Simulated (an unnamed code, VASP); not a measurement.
**ZnCdO2: VASP beside the unnamed code**

INCAR

```
PREC = Accurate
ENCUT = 520
EDIFF = 1E-6
ISMEAR = 1
SIGMA = 0.1
LREAL = False
LASPH = True
NELM = 80
ALGO = Normal
ISIF = 2
LWAVE = False
LCHARG = False
GGA = CA
NBANDS = 26
```

File KPOINTS:

```
Automatic mesh
0
Gamma
  5 5 3
```

Contents of POSCAR:

```
ZnCdO2
1.0
    3.4464310000      0.0000000000      0.0000000000
   -1.7232160000      2.9846970000      0.0000000000
    0.0000000000      0.0000000000      5.7052660000
Zn Cd O
1 1 2
Direct
    0.0000000000      0.0000000000      0.9969370000
    0.6666666667      0.3333333333      0.4904410000
    0.6666666667      0.3333333333      0.0979910000
    0.0000000000      0.0000000000      0.6506320000
```

Input for the unnamed code:

```yaml
crystal:
  lattice:
    - [3.446431, 0.0, 0.0]
    - [-1.723216, 2.984697, 0.0]
    - [0.0, 0.0, 5.705266]
  atoms:
    - { symbol: Zn, position: [0.0, 0.0, 0.996937] }
    - { symbol: Cd, position: [0.6666666666666666, 0.3333333333333333, 0.490441] }
    - { symbol: O, position: [0.6666666666666666, 0.3333333333333333, 0.097991] }
    - { symbol: O, position: [0.0, 0.0, 0.650632] }
basis:
  ecutwfc: 550.0
kpoints:
  mp_grid:
    grid: [5, 5, 3]
hamiltonian:
  xc: lda
scf:
  occupations:
    method: cold
output:
  stress: true
```

The cell comes from a database or a generator and needn't be the stable form of this composition.

Alike in both runs: task single point; functional LDA; k mesh 5 × 5 × 3; no spin polarisation.

|  | VASP | unnamed code |
| --- | --- | --- |
| version | VASP 6.6.1 | unnamed code |
| potentials or method | VASP PAW LDA potentials, release 64 (Zn, Cd, O) | plane waves, PAW |
| plane-wave cutoff (eV) | 520 | 550 |
| occupations | methfessel-paxton of order 1, width 0.1 eV | cold |
| valence electrons in the cell | 36 | 44 |

The unnamed code gave:

* pressure (GPa): -10.8
* largest component of the traceless stress (GPa): 0.59

Problem. Estimate VASP's values.

Solution. Pressure (GPa): -9.6; largest component of the traceless stress (GPa): 0.50.

The two sets of potentials don't hold the same shells in valence.

Caveats: the k mesh is coarse (spacing up to 0.42 Å⁻¹), so the values aren't converged.
